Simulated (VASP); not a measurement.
# FeO (Wuestite): pressure against volume, fitted and tested on a withheld row

System: FeO (Wuestite), 1 Fe and 1 O in the cell, space group R-3m. From the study “FeO (Wuestite): structure and properties in VASP”.

Method: r2SCAN, spin-polarised from a ferromagnetic start; plane waves and PAW (Fe, O) (VASP 6.6.1). Settings shared by all rows: PAW datasets (Fe, O), PAW release PBE 64, 9×9×9 k-mesh, ENCUT 520 eV, ISMEAR 0, SIGMA 0.05 eV, starting moments 3.678 0.285 μB. The run is spin-polarised, with a total moment of 4.00 μB a cell. The k-sampling is coarse for a metal, so the Fermi level, moments, pressures and the shape of the cell carry errors. A metal found without U or exact exchange in such a compound may be an artefact of the functional and of the small cell. Only a few collinear orders were tried, on the cell as listed. No search among competing phases was made, and a listed structure need not be the one stable at ambient conditions. All values are for a static lattice at zero temperature.

Each row is one run; the cell is scaled evenly and the fractional positions agree within 0.0002.

Computed values, one withheld:

| volume (Å³/atom) | pressure (GPa) |
| --- | --- |
| 9.1287 | 15.00 |
| 9.3229 | 9.42 |
| 9.5171 | 4.42 |
| 9.7114 | -0.05 |
| 9.9056 | -3.95 |
| 10.1 | ? |
| 10.294 | -10.93 |

Choose a law, fit it, and give the withheld pressure (volume = 10.1 Å³/atom).

**Law.** The bulk modulus is B = −dP/d ln V, and it changes with volume, so the pressure is fitted as a parabola in u = ln(V/9.7114). In symbols, P = c0 + c1 u + c2 u², with pressure in GPa.

**Fit.** Least squares on 6 rows gives c0 = -0.023653, c1 = -213.444 and c2 = 462.124.

| volume (Å³/atom) | u | computed | fit | computed − fit |
| --- | --- | --- | --- | --- |
| 9.1287 | -0.061877 | 15.00 | 14.953 | 0.047 |
| 9.3229 | -0.040827 | 9.42 | 9.461 | -0.041 |
| 9.5171 | -0.02021 | 4.42 | 4.479 | -0.059 |
| 9.7114 | 0 | -0.05 | -0.024 | -0.026 |
| 9.9056 | 0.0198 | -3.95 | -4.069 | 0.119 |
| 10.294 | 0.058261 | -10.93 | -10.890 | -0.040 |

At V = 9.7114, where u = 0, the slope gives B = −dP/d ln V = 213 GPa. The fit crosses zero pressure at u = -1.1e-4, V = 9.71 Å³/atom.

Shape and fractional positions are held, so this modulus can lie above that of a cell free to relax.

**Prediction.** At volume = 10.1 Å³/atom, u = 0.039235, so the law predicts -7.687 GPa. The computed value is -7.61 GPa, 0.077 above the prediction (1.0 % of it). The row lies between fitted rows, so this is an interpolation. The miss is about equal to the rms residual of the fit, 0.063.

Wall times in the study that this comes from, which may hold more runs than are used here (VASP, SCF, r2SCAN, spin-polarised, FeO, 2 atoms, k-mesh 9×9×9, cutoff 520 eV): 7 runs, 25 to 56 s each, on 4 MPI ranks of Intel Xeon 6975P-C (Granite Rapids), shared host.

[Hosts, paths, dates, database ids (printed as entryN), source tags and the programs' standing remarks are cut or masked in the printed files.]

[A measured line is paired with the nearest computed mode of its activity, which favours agreement.]

[In band tables of VASP the shares of atoms and orbitals are scaled to a sum of 1 inside the atoms' spheres.]
